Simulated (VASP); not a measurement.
## A slab model of a few sheets of WS2

How does a few sheets of WS2 behave as a surface?

Method: r2SCAN, no spin polarisation; plane waves and PAW (S, W), in VASP 6.6.1.

### Step 1. Set-up

The cell holds 9 atoms: 6 S and 3 W. Its edges and angles: a = 3.180 Å, b = 3.180 Å, c = 30.625 Å, α = 90.0°, β = 90.0°, γ = 120.0°. It derives from WS2 (Tungstenite). A few sheets cut from a layered arrangement of the crystal. Vacuum lies along c.

### Step 2. Relaxing the slab

All atoms relax at the fixed cell.

INCAR

```
SYSTEM = WS2
PREC = Normal
ENCUT = 300
EDIFF = 1E-05
NELM = 120
ISMEAR = 0
SIGMA = 0.05
LREAL = .FALSE.
ALGO = Normal
METAGGA = R2SCAN
LASPH = .TRUE.
NBANDS = 36
LORBIT = 11
LWAVE = .FALSE.
LCHARG = .FALSE.
KPAR = 4
IBRION = 2
NSW = 40
ISIF = 2
EDIFFG = -0.03
POTIM = 0.4
MAXMIX = 40
IDIPOL = 3
LDIPOL = .TRUE.
DIPOL = 0.5 0.5 0.5
```

POSCAR

```
WS2
1.0
    3.1800000000      0.0000000000      0.0000000000
   -1.5900000000      2.7539607840      0.0000000000
    0.0000000000      0.0000000000     30.6250000000
S W
6 3
Direct
    0.6666666670      0.3333333330      0.7551020410
    0.6666666670      0.3333333330      0.6530612240
    0.3333333330      0.6666666670      0.5510204080
    0.3333333330      0.6666666670      0.4489795920
    0.6666666670      0.3333333330      0.3469387760
    0.6666666670      0.3333333330      0.2448979590
    0.3333333330      0.6666666670      0.7040816330
    0.6666666670      0.3333333330      0.5000000000
    0.3333333330      0.6666666670      0.2959183670
```

KPOINTS

```
Automatic mesh
0
Gamma
9 9 1
0 0 0
```

PAW data sets: S and W (PBE family, release 64).

Run with:

```bash
$ mpirun -np 4 vasp_std
```

The log of the run:

```text
[banner, memory and clock lines left out]
running    4 mpi-ranks, on    1 nodes
 distrk:  each k-point on    1 cores,    4 groups
 distr:  one band on    1 cores,    1 groups

 POSCAR found type information on POSCAR S W
 POSCAR found :  2 types and       9 ions
|                                                                             |
|               ----> ADVICE to this user running VASP <----                  |
|                                                                             |
|     You enforced a specific xc type in the INCAR file but a different       |
|     [... a line on the potential file left out ...]
|     I HOPE YOU KNOW WHAT YOU ARE DOING!                                     |
|                                                                             |

 LDA part: xc-table for (None), standard interpolation
 POSCAR, INCAR and KPOINTS ok, starting setup
 FFT: planning ... GRIDC
 FFT: planning ... GRID_SOFT
 FFT: planning ... GRID
 WAVECAR not read
 entering main loop
       N       E                     dE             d eps       ncg     rms          rms(c)
DAV:   1     0.133037387378E+03    0.13304E+03   -0.17071E+04   864   0.825E+02
DAV:   2    -0.192004935135E+03   -0.32504E+03   -0.31619E+03  1204   0.222E+02
DAV:   3    -0.219703416996E+03   -0.27698E+02   -0.27307E+02  1028   0.705E+01
DAV:   4    -0.220648311796E+03   -0.94489E+00   -0.94055E+00  1268   0.135E+01
DAV:   5    -0.220672812413E+03   -0.24501E-01   -0.24437E-01  1144   0.222E+00    0.481E+01
DAV:   6    -0.210741595123E+03    0.99312E+01   -0.17453E+01  1220   0.174E+01    0.248E+01
DAV:   7    -0.210607586475E+03    0.13401E+00   -0.55846E+00  1216   0.118E+01    0.124E+01
DAV:   8    -0.210414113857E+03    0.19347E+00   -0.79179E-01  1256   0.440E+00    0.161E+00
DAV:   9    -0.210412625104E+03    0.14888E-02   -0.10987E-01  1160   0.154E+00    0.828E-01
DAV:  10    -0.210413801976E+03   -0.11769E-02   -0.20491E-02  1124   0.680E-01    0.785E-01
DAV:  11    -0.210414294634E+03   -0.49266E-03   -0.16302E-03  1128   0.214E-01    0.424E-01
DAV:  12    -0.210414930917E+03   -0.63628E-03   -0.69345E-04  1096   0.126E-01    0.133E-01
DAV:  13    -0.210415095802E+03   -0.16489E-03   -0.62942E-05  1136   0.418E-02    0.842E-02
DAV:  14    -0.210415404088E+03   -0.30829E-03   -0.62033E-05   972   0.379E-02    0.230E-02
DAV:  15    -0.210415596126E+03   -0.19204E-03   -0.28568E-05   988   0.280E-02    0.144E-02
DAV:  16    -0.210415755028E+03   -0.15890E-03   -0.26556E-05   936   0.247E-02    0.568E-03
DAV:  17    -0.210415806441E+03   -0.51413E-04   -0.19369E-05   844   0.175E-02    0.441E-03
DAV:  18    -0.210415829676E+03   -0.23235E-04   -0.23375E-06   604   0.809E-03    0.338E-03
DAV:  19    -0.210415840286E+03   -0.10610E-04   -0.22101E-06   652   0.633E-03    0.240E-03
DAV:  20    -0.210415855314E+03   -0.15028E-04   -0.75537E-07   552   0.428E-03    0.135E-03
DAV:  21    -0.210415869134E+03   -0.13820E-04   -0.11380E-06   620   0.518E-03    0.758E-04
DAV:  22    -0.210415879132E+03   -0.99974E-05   -0.93408E-07   600   0.465E-03
   1 F= -.21041588E+03 E0= -.21041588E+03  d E =-.210416E+03
 curvature:   0.00 expect dE= 0.000E+00 dE for cont linesearch  0.000E+00
 trial: gam= 0.00000 g(F)=  0.629E-02 g(S)=  0.000E+00 ort = 0.000E+00 (trialstep = 0.100E+01)
 search vector abs. value=  0.629E-02
 bond charge predicted
       N       E                     dE             d eps       ncg     rms          rms(c)
DAV:   1    -0.210417878655E+03   -0.20095E-02   -0.28003E-01   876   0.207E+00    0.330E-01
DAV:   2    -0.210418835665E+03   -0.95701E-03   -0.17269E-02  1060   0.652E-01    0.235E-01
DAV:   3    -0.210419151281E+03   -0.31562E-03   -0.96352E-04  1016   0.158E-01    0.111E-01
DAV:   4    -0.210419541138E+03   -0.38986E-03   -0.25988E-04  1072   0.790E-02    0.307E-02
DAV:   5    -0.210419656355E+03   -0.11522E-03   -0.51647E-05  1024   0.343E-02    0.222E-02
DAV:   6    -0.210419664813E+03   -0.84583E-05   -0.10167E-05   696   0.172E-02
   2 F= -.21041966E+03 E0= -.21041966E+03  d E =-.378568E-02
 trial-energy change:   -0.003786  1 .order   -0.003729   -0.006289   -0.001169
 step:   1.2113(harm=  1.2284)  dis= 0.00843  next Energy=  -210.419789 (dE=-0.391E-02)
 bond charge predicted
       N       E                     dE             d eps       ncg     rms          rms(c)
DAV:   1    -0.210419743142E+03   -0.86787E-04   -0.12567E-02   888   0.437E-01    0.654E-02
DAV:   2    -0.210419815105E+03   -0.71963E-04   -0.63778E-04  1096   0.136E-01    0.687E-03
DAV:   3    -0.210419826294E+03   -0.11190E-04   -0.16078E-05   652   0.203E-02    0.868E-03
DAV:   4    -0.210419829959E+03   -0.36645E-05   -0.29367E-06   524   0.959E-03
   3 F= -.21041983E+03 E0= -.21041983E+03  d E =-.395083E-02
 curvature:  -0.61 expect dE=-0.924E-04 dE for cont linesearch -0.325E-06
 trial: gam= 0.01486 g(F)=  0.151E-03 g(S)=  0.000E+00 ort = 0.578E-04 (trialstep = 0.104E+01)
 search vector abs. value=  0.154E-03
 reached required accuracy - stopping structural energy minimisation
```

The job ended after 99 s (4 MPI ranks of AMD EPYC 7R43, shared host; peak memory 0.63 GiB).

The logs omit lines about the potential files and the build; timing stands in the text.

From OUTCAR (step 2):

```text
ion  position               nearest neighbor table
   1  0.667  0.333  0.755-   7 2.41   7 2.41   7 2.41
   2  0.667  0.333  0.653-   7 2.41   7 2.41   7 2.41
   3  0.333  0.667  0.551-   8 2.41   8 2.41   8 2.41
   4  0.333  0.667  0.449-   8 2.41   8 2.41   8 2.41
   5  0.667  0.333  0.347-   9 2.41   9 2.41   9 2.41
   6  0.667  0.333  0.245-   9 2.41   9 2.41   9 2.41
   7  0.333  0.667  0.704-   1 2.41   1 2.41   1 2.41   2 2.41   2 2.41   2 2.41
   8  0.667  0.333  0.500-   3 2.41   4 2.41   3 2.41   4 2.41   3 2.41   4 2.41
   9  0.333  0.667  0.296-   6 2.41   6 2.41   6 2.41   5 2.41   5 2.41   5 2.41

  LATTYP: Found a hexagonal cell.
 ALAT       =     3.1800000000
 C/A-ratio  =     9.6305031447

 Subroutine GETGRP returns: Found 12 space group operations
 (whereof 12 operations were pure point group operations)

The static configuration has the point symmetry D_3h.

 Found     12 irreducible k-points:

   k-points           NKPTS =     12   k-points in BZ     NKDIM =     12   number of bands    NBANDS=     36

   dimension x,y,z NGX =    14 NGY =   14 NGZ =  140
   dimension x,y,z NGXF=    28 NGYF=   28 NGZF=  280

   ENCUT  =  300.0 eV  22.05 Ry    4.70 a.u.   4.49  4.49 43.25*2*pi/ulx,y,z

   NELECT =      54.0000    total number of electrons

 k-points in reciprocal lattice and weights: Automatic mesh
   0.00000000  0.00000000  0.00000000       0.012
   0.11111111 -0.00000000  0.00000000       0.074
   0.22222222  0.00000000  0.00000000       0.074
   0.33333333 -0.00000000  0.00000000       0.074
   0.44444444  0.00000000  0.00000000       0.074
   0.11111111  0.11111111  0.00000000       0.074
   0.22222222  0.11111111  0.00000000       0.148
   0.33333333  0.11111111  0.00000000       0.148
   0.44444444  0.11111111  0.00000000       0.074
   0.22222222  0.22222222  0.00000000       0.074
   0.33333333  0.22222222  0.00000000       0.148
   0.33333333  0.33333333  0.00000000       0.025

 dipolmoment           0.000000      0.000000      0.000000 electrons x Angstroem

 average (electrostatic) potential at core
       1 -93.4345       2 -93.4422       3 -93.4483       4 -93.4483       5 -93.4422
       6 -93.4345       7 -50.3989       8 -50.3997       9 -50.3989

 E-fermi :   1.7468

 k-point     1 :       0.0000    0.0000    0.0000
  band No.  band energies     occupation
    ...
     23      -0.8527      2.00000
     24      -0.5252      2.00000
     25       0.6735      2.00000
     26       1.1396      2.00000
     27       1.4817      2.00000
     28       3.9891      0.00000
     29       3.9892      0.00000
     30       3.9991      0.00000
     31       3.9991      0.00000
     32       4.0058      0.00000
    ...

 k-point     2 :       0.1111   -0.0000    0.0000
  band No.  band energies     occupation
    ...
     23      -0.5710      2.00000
     24      -0.1844      2.00000
     25       0.6122      2.00000
     26       0.9369      2.00000
     27       1.1417      2.00000
     28       3.7196      0.00000
     29       3.7885      0.00000
     30       3.8722      0.00000
     31       3.8860      0.00000
     32       3.9191      0.00000
    ...

 k-point     3 :       0.2222    0.0000    0.0000
  band No.  band energies     occupation
    ...
     23      -0.7136      2.00000
     24      -0.4081      2.00000
     25       0.1936      2.00000
     26       0.2557      2.00000
     27       0.2761      2.00000
     28       3.2253      0.00000
     29       3.4705      0.00000
     30       3.6087      0.00000
     31       3.6800      0.00000
     32       3.7458      0.00000
    ...

  Total       -0.7799511     -0.7799511      0.4044039      0.0000000     -0.0000000      0.0000000
  in kB       -4.6592603     -4.6592603      2.4158221      0.0000000     -0.0000000      0.0000000
  external PRESSURE =      -2.3008995 kB  Pullay stress =       0.0000000 kB

  energy-cutoff  :      300.00
  volume of cell :      268.20
      direct lattice vectors                 reciprocal lattice vectors
     3.180000000  0.000000000  0.000000000     0.314465409  0.181556688  0.000000000
    -1.590000000  2.753960784  0.000000000     0.000000000  0.363113377  0.000000000
     0.000000000  0.000000000 30.625000000     0.000000000  0.000000000  0.032653061

 POSITION                                       TOTAL-FORCE (eV/Angst)
 -----------------------------------------------------------------------------------
      1.59000      0.91799     23.11910        -0.000000     -0.000000      0.028300
      1.59000      0.91799     20.00843         0.000000      0.000000      0.024225
     -0.00000      1.83597     16.86662         0.000000     -0.000000      0.004226
     -0.00000      1.83597     13.75838        -0.000000     -0.000000     -0.004226
      1.59000      0.91799     10.61657         0.000000      0.000000     -0.024225
      1.59000      0.91799      7.50590        -0.000000     -0.000000     -0.028300
     -0.00000      1.83597     21.56391         0.000000      0.000000      0.023547
      1.59000      0.91799     15.31250         0.000000      0.000000      0.000000
     -0.00000      1.83597      9.06109        -0.000000      0.000000     -0.023547
 -----------------------------------------------------------------------------------
    total drift:                               -0.000006      0.000004      0.000000

  FREE ENERGIE OF THE ION-ELECTRON SYSTEM (eV)
  ---------------------------------------------------
  free  energy   TOTEN  =      -210.4198299588 eV

  energy  without entropy=     -210.4198299588  energy(sigma->0) =     -210.41982996

 reached required accuracy - stopping structural energy minimisation

 vacuum level on the upper side and lower side of the slab         6.856         6.856

 total charge
# of ion       s       p       d       tot
------------------------------------------
    1        1.350   2.390   0.000   3.741
    2        1.352   2.389   0.000   3.740
    3        1.352   2.389   0.000   3.741
    4        1.352   2.389   0.000   3.741
    5        1.352   2.389   0.000   3.740
    6        1.350   2.390   0.000   3.741
    7        0.545   0.718   4.326   5.589
    8        0.546   0.719   4.329   5.593
    9        0.545   0.718   4.326   5.589
--------------------------------------------------
tot          9.743  16.491  12.980  39.215

[... 3 further parts left out ...]
```

CONTCAR:

```
WS2
   1.00000000000000
     3.1800000000000002    0.0000000000000000    0.0000000000000000
    -1.5900000000000001    2.7539607840000002    0.0000000000000000
     0.0000000000000000    0.0000000000000000   30.6250000000000000
  S               W
     6     3
Direct
     0.6666666670000012    0.3333333329999988    0.7549094507673186
     0.6666666670000012    0.3333333329999988    0.6533364833491720
     0.3333333329999988    0.6666666670000012    0.5507467837429324
     0.3333333329999988    0.6666666670000012    0.4492532162570676
     0.6666666670000012    0.3333333329999988    0.3466635166508279
     0.6666666670000012    0.3333333329999988    0.2450905492326814
     0.3333333329999988    0.6666666670000012    0.7041276066207695
     0.6666666670000012    0.3333333329999988    0.5000000000000000
     0.3333333329999988    0.6666666670000012    0.2958723933792306
```

This run has no spin polarisation, so a moment on W, if there is one, isn't seen. The gap is read on the k-mesh alone, so it is an upper bound where the band edges lie off the mesh. The PAW data sets were made with PBE, which is usual practice but a small mismatch for other functionals. The data set W keeps the semicore shell frozen, which is cheaper and a little less accurate. The run keeps the 12 symmetry operations of its start, so it cannot find a distortion of lower symmetry.

Relaxation path:

| step | energy less that of the first step (eV) | largest force (eV/Å) |
| --- | --- | --- |
| 1 | 0.0000 | 0.1803 |
| 2 | -0.0038 | 0.0523 |
| 3 | -0.0040 | 0.0283 |

Final coordinates:

```xyz
9
Lattice="3.1800 0.0000 0.0000 -1.5900 2.7540 0.0000 0.0000 0.0000 30.6250" Properties=species:S:1:pos:R:3
S     1.5900    0.9180   23.1191
S     1.5900    0.9180   20.0084
S     0.0000    1.8360   16.8666
S     0.0000    1.8360   13.7584
S     1.5900    0.9180   10.6166
S     1.5900    0.9180    7.5059
W     0.0000    1.8360   21.5639
W     1.5900    0.9180   15.3125
W     0.0000    1.8360    9.0611
```

Numbers from this step:

* electronic cycles: 32
* electrons: 54
* free energy (TOTEN): -210.4198 eV
* Fermi energy: 1.747 eV
* labelled metallic, from the levels on this mesh: no
* dipole moment: 0, 0, 0 e·Å
* gap on the k-mesh: 1.332 eV
* least direct gap on the k-mesh: 1.864 eV

The run ended after 3 ionic steps, 0.004 eV below its first step, once the forces on the free atoms met EDIFFG = -0.03.

Only the dipole across the slab is computed (IDIPOL = 3); zeros along the plane are no results.

(Continued in part 2 of 3.)

[Lines on the potential files, build, host, timing and source positions are cut from VASP's logs without a mark.]

[Logs are printed without paths, hosts, clocks, repeated set-up lines and the standing remarks that a program may print on its own settings, such as how far it seeks lower states.]

[Hosts, paths, dates, database ids (printed as entryN), source tags and the programs' standing remarks are cut or masked in the printed files.]

[In band tables of VASP the shares of atoms and orbitals are scaled to a sum of 1 inside the atoms' spheres.]

[Runs that stopped without an error message from VASP are left out.]
